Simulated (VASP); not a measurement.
# BaMn2P2: magnetic orders

Is BaMn2P2 a ferromagnet or an antiferromagnet at this level? The start is a cell from a database of measured crystal structures.

Method: PBE, spin-polarised, from parallel moments; plane waves and PAW (Ba_sv, Mn_pv, P), in the first sound run; inputs show where later runs differ, in VASP 6.6.1.

**1. The structure**

Symmetry: I4/mmm, No. 139, tetragonal system. Conventional cell: a = 4.037 Å, b = 4.037 Å, c = 13.061 Å, α = 90.00°, β = 90.00°, γ = 90.00°. Ba has 8 P at 3.41 Å nearest. Nearest to Mn lie 4 P at 2.46 Å. P has 4 Mn at 2.46 Å and 4 Ba at 3.41 Å nearest. Farther neighbours are not listed.

Structure file:

```cif
data_structure
_symmetry_space_group_name_H-M 'P 1'
_symmetry_Int_Tables_number 1
_cell_length_a 7.1271
_cell_length_b 7.1271
_cell_length_c 7.1271
_cell_angle_alpha 147.096
_cell_angle_beta 147.096
_cell_angle_gamma 47.222
_cell_volume 106.43
loop_
_atom_site_label
_atom_site_type_symbol
_atom_site_fract_x
_atom_site_fract_y
_atom_site_fract_z
_atom_site_occupancy
Ba1 Ba 0.00000 0.00000 0.00000 1
Mn2 Mn 0.75000 0.25000 0.50000 1
Mn3 Mn 0.25000 0.75000 0.50000 1
P4 P 0.35700 0.35700 0.00000 1
P5 P 0.64300 0.64300 0.00000 1
```

**2. Magnetic order, 5 atoms, start order ferro**

Each run starts from other signs of the moments at the same geometry and cutoff; gentle mixing helps it keep them. Any wave vector in a name is a fraction of the reciprocal vectors of the first cell as typed.

INCAR reads:

```
SYSTEM = BaMn2P2
PREC = Accurate
ENCUT = 350
EDIFF = 1E-06
NELM = 150
ISMEAR = -1
SIGMA = 0.05
LREAL = .FALSE.
ALGO = Normal
GGA = PE
NBANDS = 32
ISPIN = 2
MAGMOM = 0 3.5 3.5 0 0
LASPH = .TRUE.
LMAXMIX = 4
LORBIT = 11
LWAVE = .FALSE.
LCHARG = .TRUE.
KPAR = 4
AMIX = 0.2
BMIX = 1E-04
AMIX_MAG = 0.8
BMIX_MAG = 1E-04
```

POSCAR reads:

```
BaMn2P2
1.0
   -2.0185000000      2.0185000000      6.5305000000
    2.0185000000     -2.0185000000      6.5305000000
    2.0185000000      2.0185000000     -6.5305000000
Ba Mn P
1 2 2
Direct
    0.0000000000      0.0000000000      0.0000000000
    0.7500000000      0.2500000000      0.5000000000
    0.2500000000      0.7500000000      0.5000000000
    0.3570000000      0.3570000000      0.0000000000
    0.6430000000      0.6430000000      0.0000000000
```

KPOINTS reads:

```
Automatic mesh
0
Gamma
16 16 16
0 0 0
```

Potentials, in the order of the species: Ba_sv, Mn_pv and P (PBE family, release 64).

Run with:

```sh
> mpirun -np 4 vasp_std
```

Output:

```text
[banner, memory and clock lines left out]
running    4 mpi-ranks, on    1 nodes
 distrk:  each k-point on    1 cores,    4 groups
 distr:  one band on    1 cores,    1 groups

 POSCAR found type information on POSCAR BaMnP
 POSCAR found :  3 types and       5 ions
 LDA part: xc-table for (Slater+PW92), standard interpolation
 POSCAR, INCAR and KPOINTS ok, starting setup
 FFT: planning ... GRIDC
 FFT: planning ... GRID_SOFT
 FFT: planning ... GRID
 WAVECAR not read
 entering main loop
       N       E                     dE             d eps       ncg     rms          rms(c)
DAV:   1     0.360265279478E+03    0.36027E+03   -0.19785E+04 50152   0.110E+03
DAV:   2    -0.131955377130E+02   -0.37346E+03   -0.35707E+03 49264   0.337E+02
DAV:   3    -0.375194181835E+02   -0.24324E+02   -0.23732E+02 56640   0.918E+01
DAV:   4    -0.382294185692E+02   -0.71000E+00   -0.70650E+00 60064   0.145E+01
DAV:   5    -0.382499646804E+02   -0.20546E-01   -0.20532E-01 60528   0.218E+00    0.229E+01
DAV:   6    -0.372972271331E+02    0.95274E+00   -0.60495E+01 59200   0.474E+01    0.188E+01
DAV:   7    -0.338927706426E+02    0.34045E+01   -0.13647E+01 57792   0.297E+01    0.711E+00
DAV:   8    -0.338022473475E+02    0.90523E-01   -0.11884E+00 55264   0.535E+00    0.440E+00
DAV:   9    -0.337685543152E+02    0.33693E-01   -0.67391E-01 62112   0.543E+00    0.208E+00
DAV:  10    -0.337597242931E+02    0.88300E-02   -0.53492E-02 52800   0.163E+00    0.148E+00
DAV:  11    -0.337515358485E+02    0.81884E-02   -0.30452E-02 56920   0.110E+00    0.350E-01
DAV:  12    -0.337519919312E+02   -0.45608E-03   -0.70864E-03 67024   0.513E-01    0.244E-01
DAV:  13    -0.337520082217E+02   -0.16290E-04   -0.34447E-04 56136   0.101E-01    0.178E-01
DAV:  14    -0.337520657972E+02   -0.57575E-04   -0.23100E-04 53440   0.833E-02    0.529E-02
DAV:  15    -0.337520844745E+02   -0.18677E-04   -0.79083E-05 65016   0.618E-02    0.173E-02
DAV:  16    -0.337520847371E+02   -0.26259E-06   -0.84486E-06 48304   0.150E-02
   1 F= -.33752085E+02 E0= -.33732816E+02  d E =-.385381E-01  mag=     4.4328
```

The job ended after 14 min (4 MPI ranks of Intel Xeon Platinum 8488C (Sapphire Rapids), shared host; peak memory 4.7 GiB).

Lines that name or quote the potential files are left out of all logs, and their timing lines are given in words.

From OUTCAR (step 2):

```text
ion  position               nearest neighbor table
   1  0.000  0.000  0.000-   5 3.41   5 3.41   5 3.41   4 3.41   5 3.41   4 3.41   4 3.41   4 3.41
                             2 3.84   3 3.84   2 3.84   3 3.84   2 3.84   2 3.84   3 3.84   3 3.84
   2  0.750  0.250  0.500-   4 2.46   5 2.46   4 2.46   5 2.46   3 2.85   3 2.85   3 2.85   3 2.85
                             1 3.84   1 3.84   1 3.84   1 3.84
   3  0.250  0.750  0.500-   4 2.46   5 2.46   4 2.46   5 2.46   2 2.85   2 2.85   2 2.85   2 2.85
                             1 3.84   1 3.84   1 3.84   1 3.84
   4  0.357  0.357  0.000-   2 2.46   3 2.46   3 2.46   2 2.46   1 3.41   1 3.41   1 3.41   1 3.41

  LATTYP: Found a body centered tetragonal cell.
 ALAT       =     4.0370000000
 C/A-ratio  =     3.2353232598

 Subroutine GETGRP returns: Found 16 space group operations
 (whereof 16 operations were pure point group operations)

The static configuration has the point symmetry D_4h.

 Found    349 irreducible k-points:

   k-points           NKPTS =    349   k-points in BZ     NKDIM =    349   number of bands    NBANDS=     32

   dimension x,y,z NGX =    48 NGY =   48 NGZ =   48
   dimension x,y,z NGXF=    96 NGYF=   96 NGZF=   96

   ENCUT  =  350.0 eV  25.72 Ry    5.07 a.u.  10.87 10.87 10.87*2*pi/ulx,y,z

   NELECT =      46.0000    total number of electrons

 k-points in reciprocal lattice and weights: Automatic mesh
   0.00000000  0.00000000  0.00000000       0.000
   0.06250000 -0.00000000  0.00000000       0.002
   0.12500000 -0.00000000  0.00000000       0.002
   0.18750000 -0.00000000  0.00000000       0.002
   0.25000000 -0.00000000  0.00000000       0.002
   0.31250000 -0.00000000  0.00000000       0.002
   0.37500000 -0.00000000  0.00000000       0.002
   0.43750000 -0.00000000  0.00000000       0.002
   0.50000000 -0.00000000  0.00000000       0.001
[...]
-0.43750000 -0.43750000  0.43750000       0.000
   0.50000000  0.50000000  0.50000000       0.000

 average (electrostatic) potential at core
       1 -34.6872       2 -69.3477       3 -69.3477       4 -83.1430       5 -83.1430

 E-fermi :   5.4538

 spin component 1
 k-point     1 :       0.0000    0.0000    0.0000
  band No.  band energies     occupation
    ...
     20       3.7363      1.00000
     21       3.8411      1.00000
     22       4.2916      1.00000
     23       4.6565      1.00000
     24       4.6565      1.00000
     25       5.4746      0.39716
     26       5.8951      0.00015
     27       6.9034      0.00000
     28       6.9799      0.00000
     29       6.9800      0.00000
    ...

 k-point     2 :       0.0625   -0.0000    0.0000
  band No.  band energies     occupation
    ...
     20       3.7477      1.00000
     21       3.8353      1.00000
     22       4.2729      1.00000
     23       4.6000      1.00000
     24       4.6369      1.00000
     25       5.4916      0.31946
     26       5.8602      0.00029
     27       6.8419      0.00000
     28       6.9316      0.00000
     29       6.9449      0.00000
    ...

 k-point     3 :       0.1250   -0.0000    0.0000
  band No.  band energies     occupation
    ...
     20       3.7726      1.00000
     21       3.8204      1.00000
     22       4.2171      1.00000
     23       4.4645      1.00000
     24       4.5780      1.00000
     25       5.5449      0.13918
     26       5.7067      0.00631
     27       6.7388      0.00000
     28       6.8032      0.00000
     29       7.0102      0.00000
    ...

 k-point     4 :       0.1875   -0.0000    0.0000
  band No.  band energies     occupation
    ...
     20       3.7477      1.00000
     21       3.8456      1.00000
     22       4.1269      1.00000
     23       4.3104      1.00000
     24       4.4813      1.00000
     25       5.4680      0.42903
     26       5.6367      0.02511
     27       6.6337      0.00000
     28       6.6343      0.00000
     29       7.2525      0.00000
    ...

 k-point     5 :       0.2500   -0.0000    0.0000
  band No.  band energies     occupation
    ...
     21       3.8841      1.00000
     22       4.0081      1.00000
     23       4.1716      1.00000
     24       4.3520      1.00000
     25       5.2668      0.97676
     26       5.7566      0.00234
     27       6.4707      0.00000
     28       6.4894      0.00000
     29       7.5829      0.00000
     30       8.6858      0.00000
    ...

 k-point     6 :       0.3125   -0.0000    0.0000
  band No.  band energies     occupation
    ...
     21       3.8706      1.00000
     22       3.8863      1.00000
     23       4.0566      1.00000
     24       4.1977      1.00000
     25       5.1819      0.99567
     26       5.8603      0.00029
     27       6.3223      0.00000
     28       6.3772      0.00000
     29       7.7494      0.00000
     30       8.6024      0.00000
    ...

  Total       -7.8038463     -7.8038463     -4.9702331      0.0000000     -0.0000000      0.0000000
  in kB     -117.4776794   -117.4776794    -74.8209818      0.0000000     -0.0000000      0.0000000
  external PRESSURE =    -103.2587802 kB  Pullay stress =       0.0000000 kB

  energy-cutoff  :      350.00
  volume of cell :      106.43
      direct lattice vectors                 reciprocal lattice vectors
    -2.018500000  2.018500000  6.530500000     0.000000000  0.247708695  0.076563816
     2.018500000 -2.018500000  6.530500000     0.247708695  0.000000000  0.076563816
     2.018500000  2.018500000 -6.530500000     0.247708695  0.247708695  0.000000000

 POSITION                                       TOTAL-FORCE (eV/Angst)
 -----------------------------------------------------------------------------------
      0.00000      0.00000      0.00000         0.000000      0.000000      0.000000
     -0.00000      2.01850      3.26525         0.000000      0.000000      0.000000
      2.01850     -0.00000      3.26525         0.000000      0.000000      0.000000
      0.00000      0.00000      4.66278         0.000000      0.000000     -1.453009
      0.00000      0.00000      8.39822        -0.000000     -0.000000      1.453009
 -----------------------------------------------------------------------------------
    total drift:                                0.000000     -0.000000      0.000000

  FREE ENERGIE OF THE ION-ELECTRON SYSTEM (eV)
  ---------------------------------------------------
  free  energy   TOTEN  =       -33.7520847371 eV

  energy  without entropy=      -33.7135466752  energy(sigma->0) =      -33.73281571

 total charge
# of ion       s       p       d       tot
------------------------------------------
    1        2.007   5.594   0.326   7.927
    2        0.278   6.244   5.053  11.574
    3        0.278   6.244   5.053  11.574
    4        1.032   1.429   0.000   2.461
    5        1.032   1.429   0.000   2.461
--------------------------------------------------
tot          4.627  20.939  10.432  35.997

 magnetization (x)
# of ion       s       p       d       tot
------------------------------------------
    1        0.000  -0.004  -0.006  -0.009
    2        0.019   0.019   2.244   2.282
    3        0.019   0.019   2.244   2.282
    4       -0.001  -0.100   0.000  -0.101
    5       -0.001  -0.100   0.000  -0.101
--------------------------------------------------
tot          0.036  -0.166   4.482   4.352

[... 6 further parts left out ...]
```

The magnetic state follows from one typed start and may not be the lowest. Harder data sets than Ba_sv exist (the GW ones), and pressures, volumes and forces can shift noticeably with them.

Numbers from this step:

```
electronic cycles                                 : 16
electrons                                         : 46
free energy (TOTEN)                               : -33.75 eV
energy at zero smearing                           : -33.73 eV
Fermi energy                                      : 5.454 eV
moment of the cell, from the last line of the log : 4.433 μB
metallic                                          : yes
```

Spin moment in the PAW sphere by atom:

| atom | spin moment in the PAW sphere (μB) |
| --- | --- |
| Ba1 | -0.01 |
| Mn2 | 2.28 |
| Mn3 | 2.28 |
| P4 | -0.10 |
| P5 | -0.10 |

Force by atom:

```
atom  x (eV/Å)  y (eV/Å)  z (eV/Å)  size
 Ba1      0.00      0.00      0.00  0.00
 Mn2      0.00      0.00      0.00  0.00
 Mn3      0.00      0.00      0.00  0.00
  P4      0.00      0.00     -1.45  1.45
  P5      0.00      0.00      1.45  1.45
```

Spin density in the ac plane of the conventional cell at fractional y = 0.000, with atoms of Ba and Mn and P within 0.2 Å of it.

Values in e/Å³, 24 rows by 14 columns, each cell a mean:
```
0.0 0.0 0.0 0.0 0.0 0.0 0.0 0.0 0.0 0.0 0.0 0.0 0.0 0.0
0.0 0.0 0.0 0.0 0.0 0.0 0.0 0.0 0.0 0.0 0.0 0.0 0.0 0.0
0.0 0.0 0.0 0.0 0.0 0.0 0.0 0.0 0.0 0.0 0.0 0.0 0.0 0.0
0.0 0.0 0.0 0.0 0.0 0.0 0.0 0.0 0.0 0.0 0.0 0.0 0.0 0.0
0.0 0.0 0.0 0.0 0.1 0.2 0.4 0.5 0.3 0.1 0.1 0.0 0.0 0.0
0.0 0.0 0.0 0.1 0.3 1.1 2.3 2.9 1.8 0.7 0.1 0.0 0.0 0.0
0.0 0.0 0.0 0.0 0.2 0.8 1.7 2.1 1.4 0.5 0.1 0.0 0.0 0.0
0.0 0.0 0.0 0.0 0.0 0.1 0.2 0.2 0.1 0.1 0.0 0.0 0.0 0.0
0.0 0.0 0.0 0.0 0.0 0.0 0.0 0.0 0.0 0.0 0.0 0.0 0.0 0.0
0.0 0.0 0.0 0.0 0.0 0.0 0.0 0.0 0.0 0.0 0.0 0.0 0.0 0.0
0.0 0.0 0.0 0.0 0.0 0.0 0.0 0.0 0.0 0.0 0.0 0.0 0.0 0.0
0.0 0.0 0.0 0.0 0.0 0.0 0.0 0.0 0.0 0.0 0.0 0.0 0.0 0.0
0.0 0.0 0.0 0.0 0.0 0.0 0.0 0.0 0.0 0.0 0.0 0.0 0.0 0.0
0.0 0.0 0.0 0.0 0.0 0.0 0.0 0.0 0.0 0.0 0.0 0.0 0.0 0.0
0.0 0.0 0.0 0.0 0.0 0.0 0.0 0.0 0.0 0.0 0.0 0.0 0.0 0.0
0.0 0.0 0.0 0.0 0.0 0.0 0.0 0.0 0.0 0.0 0.0 0.0 0.0 0.0
0.0 0.0 0.0 0.0 0.1 0.2 0.4 0.5 0.3 0.1 0.0 0.0 0.0 0.0
0.0 0.0 0.0 0.1 0.3 1.1 2.4 2.9 1.8 0.7 0.1 0.0 0.0 0.0
0.0 0.0 0.0 0.1 0.2 0.8 1.7 2.1 1.3 0.5 0.1 0.0 0.0 0.0
0.0 0.0 0.0 0.0 0.1 0.1 0.2 0.2 0.1 0.1 0.0 0.0 0.0 0.0
0.0 0.0 0.0 0.0 0.0 0.0 0.0 0.0 0.0 0.0 0.0 0.0 0.0 0.0
0.0 0.0 0.0 0.0 0.0 0.0 0.0 0.0 0.0 0.0 0.0 0.0 0.0 0.0
0.0 0.0 0.0 0.0 0.0 0.0 0.0 0.0 0.0 0.0 0.0 0.0 0.0 0.0
0.0 0.0 0.0 0.0 0.0 0.0 0.0 0.0 0.0 0.0 0.0 0.0 0.0 0.0
```
Columns run along a (4.0 Å), rows up along c (13.1 Å), edges of the conventional cell, whose origin can differ from the input's. Atoms in or near the plane, at fractional coordinates: Ba at (0.00, 0.00), Mn at (0.50, 0.75), Mn at (0.50, 0.25), P at (0.00, 0.36), P at (0.00, 0.64).

Valence density in the ac plane of the conventional cell at fractional y = 0.000, with atoms of Ba and Mn and P within 0.2 Å of it. It is the smooth field of the valence electrons, not physical close to the nuclei.

Ten steps, logarithmic in the rise over the least value, from '_' (0 e/Å³) to '@' (14 e/Å³), each cell a mean:
```
==++++==--::......::--==++==
====--::::..........::--====
::::::................::::::
........::::::::::::::......
....::::::==++**++--::::::..
::::::::==##@@@@@@**--::::::
--------==##%%@@%%**--------
--====------====--------==--
__--==----::::::::::--==--::
--==----::::....::::::----==
----::::::..........::::::--
::::....................::::
::::::................::::::
------::::........::::::----
----==--::::::..::::----==--
__--==----::::::::::--====::
--==------==++**++----------
----::--==##@@@@@@**----::--
::::::::==##%%@@%%++--::::::
......::::--====--::::::....
........::::::::::::........
--::::::............::::::--
++====--::........::::--==++
--==++==--::......::--==++==
```
Columns run along a (4.0 Å), rows up along c (13.1 Å), edges of the conventional cell, whose origin can differ from the input's. Atoms in or near the plane, at fractional coordinates: Ba at (0.00, 0.00), Mn at (0.50, 0.75), Mn at (0.50, 0.25), P at (0.00, 0.36), P at (0.00, 0.64).

The largest moment at the end is 2.28 μB, and the moments of the cell sum to 4.43 μB.

**3. Magnetic order, 10 atoms, start order antiferro q=(0,1/2,0)**

This step: PBE, spin-polarised, from moments of both signs; plane waves and PAW (Ba_sv, Mn_pv, P) (VASP 6.6.1).

System of this step: BaMn2P2. Symmetry: I4/mmm, No. 139, tetragonal system. Conventional cell: a = 4.037 Å, b = 4.037 Å, c = 13.061 Å, α = 90.00°, β = 90.00°, γ = 90.00°. Nearest to Ba lie 8 P at 3.41 Å. Mn has 4 P at 2.46 Å nearest. P has 4 Mn at 2.46 Å and 4 Ba at 3.41 Å nearest. Farther neighbours are not listed.

Edit INCAR of step 2 so:

```diff
@@ -10,5 +10,5 @@
 GGA = PE
-NBANDS = 32
+NBANDS = 61
 ISPIN = 2
-MAGMOM = 0 3.5 3.5 0 0
+MAGMOM = 0 0 3.5 -3.5 3.5 -3.5 0 0 0 0
 LASPH = .TRUE.
```

POSCAR reads:

```
BaMn2P2
1.0
   -2.0185000000      2.0185000000      6.5305000000
    4.0370000000     -4.0370000000     13.0610000000
    2.0185000000      2.0185000000     -6.5305000000
Ba Mn P
2 4 4
Direct
    0.0000000000      0.0000000000      0.0000000000
    0.0000000000      0.5000000000      0.0000000000
    0.7500000000      0.1250000000      0.5000000000
    0.7500000000      0.6250000000      0.5000000000
    0.2500000000      0.3750000000      0.5000000000
    0.2500000000      0.8750000000      0.5000000000
    0.3570000000      0.1785000000      0.0000000000
    0.3570000000      0.6785000000      0.0000000000
    0.6430000000      0.3215000000      0.0000000000
    0.6430000000      0.8215000000      0.0000000000
```

KPOINTS reads:

```
Automatic mesh
0
Gamma
16 8 16
0 0 0
```

Run with:

```sh
> mpirun -np 4 vasp_std
```

Output:

```text
[banner, memory and clock lines left out]
running    4 mpi-ranks, on    1 nodes
[...]
LDA part: xc-table for (Slater+PW92), standard interpolation
|                                                                             |
|           W    W    AA    RRRRR   N    N  II  N    N   GGGG   !!!           |
|           W    W   A  A   R    R  NN   N  II  NN   N  G    G  !!!           |
|           W    W  A    A  R    R  N N  N  II  N N  N  G       !!!           |
|           W WW W  AAAAAA  RRRRR   N  N N  II  N  N N  G  GGG   !            |
|           WW  WW  A    A  R   R   N   NN  II  N   NN  G    G                |
|           W    W  A    A  R    R  N    N  II  N    N   GGGG   !!!           |
|                                                                             |
|     Your reciprocal lattice and k-lattice belong to different lattice       |
|     classes:                                                                |
|                                                                             |
|        The reciprocal lattice is base-centered monoclinic,                  |
|        whereas your k-lattice is body-centered tetragonal.                  |
|                                                                             |
|     Results are often still useful ...                                      |
|                                                                             |

 POSCAR, INCAR and KPOINTS ok, starting setup
[...]
entering main loop
       N       E                     dE             d eps       ncg     rms          rms(c)
DAV:   1     0.811374957779E+03    0.81137E+03   -0.38720E+04153528   0.116E+03
DAV:   2     0.494424317389E+01   -0.80643E+03   -0.77081E+03146961   0.361E+02
DAV:   3    -0.737459246502E+02   -0.78690E+02   -0.76098E+02184840   0.116E+02
DAV:   4    -0.770611740174E+02   -0.33152E+01   -0.32816E+01176112   0.204E+01
```

The job ended after 26 min (4 MPI ranks).

The run was stopped at its time limit, and its numbers are not used.

(Part 1 of 2 ends here.)

[Lines on the potential files, build, host, timing and source positions are cut from VASP's logs without a mark.]

[Logs are printed without paths, hosts, clocks, repeated set-up lines and the standing remarks that a program may print on its own settings, such as how far it seeks lower states.]

[Hosts, paths, dates, database ids (printed as entryN), source tags and the programs' standing remarks are cut or masked in the printed files.]

[Runs that stopped without an error message from VASP are left out.]

[In band tables of VASP the shares of atoms and orbitals are scaled to a sum of 1 inside the atoms' spheres.]
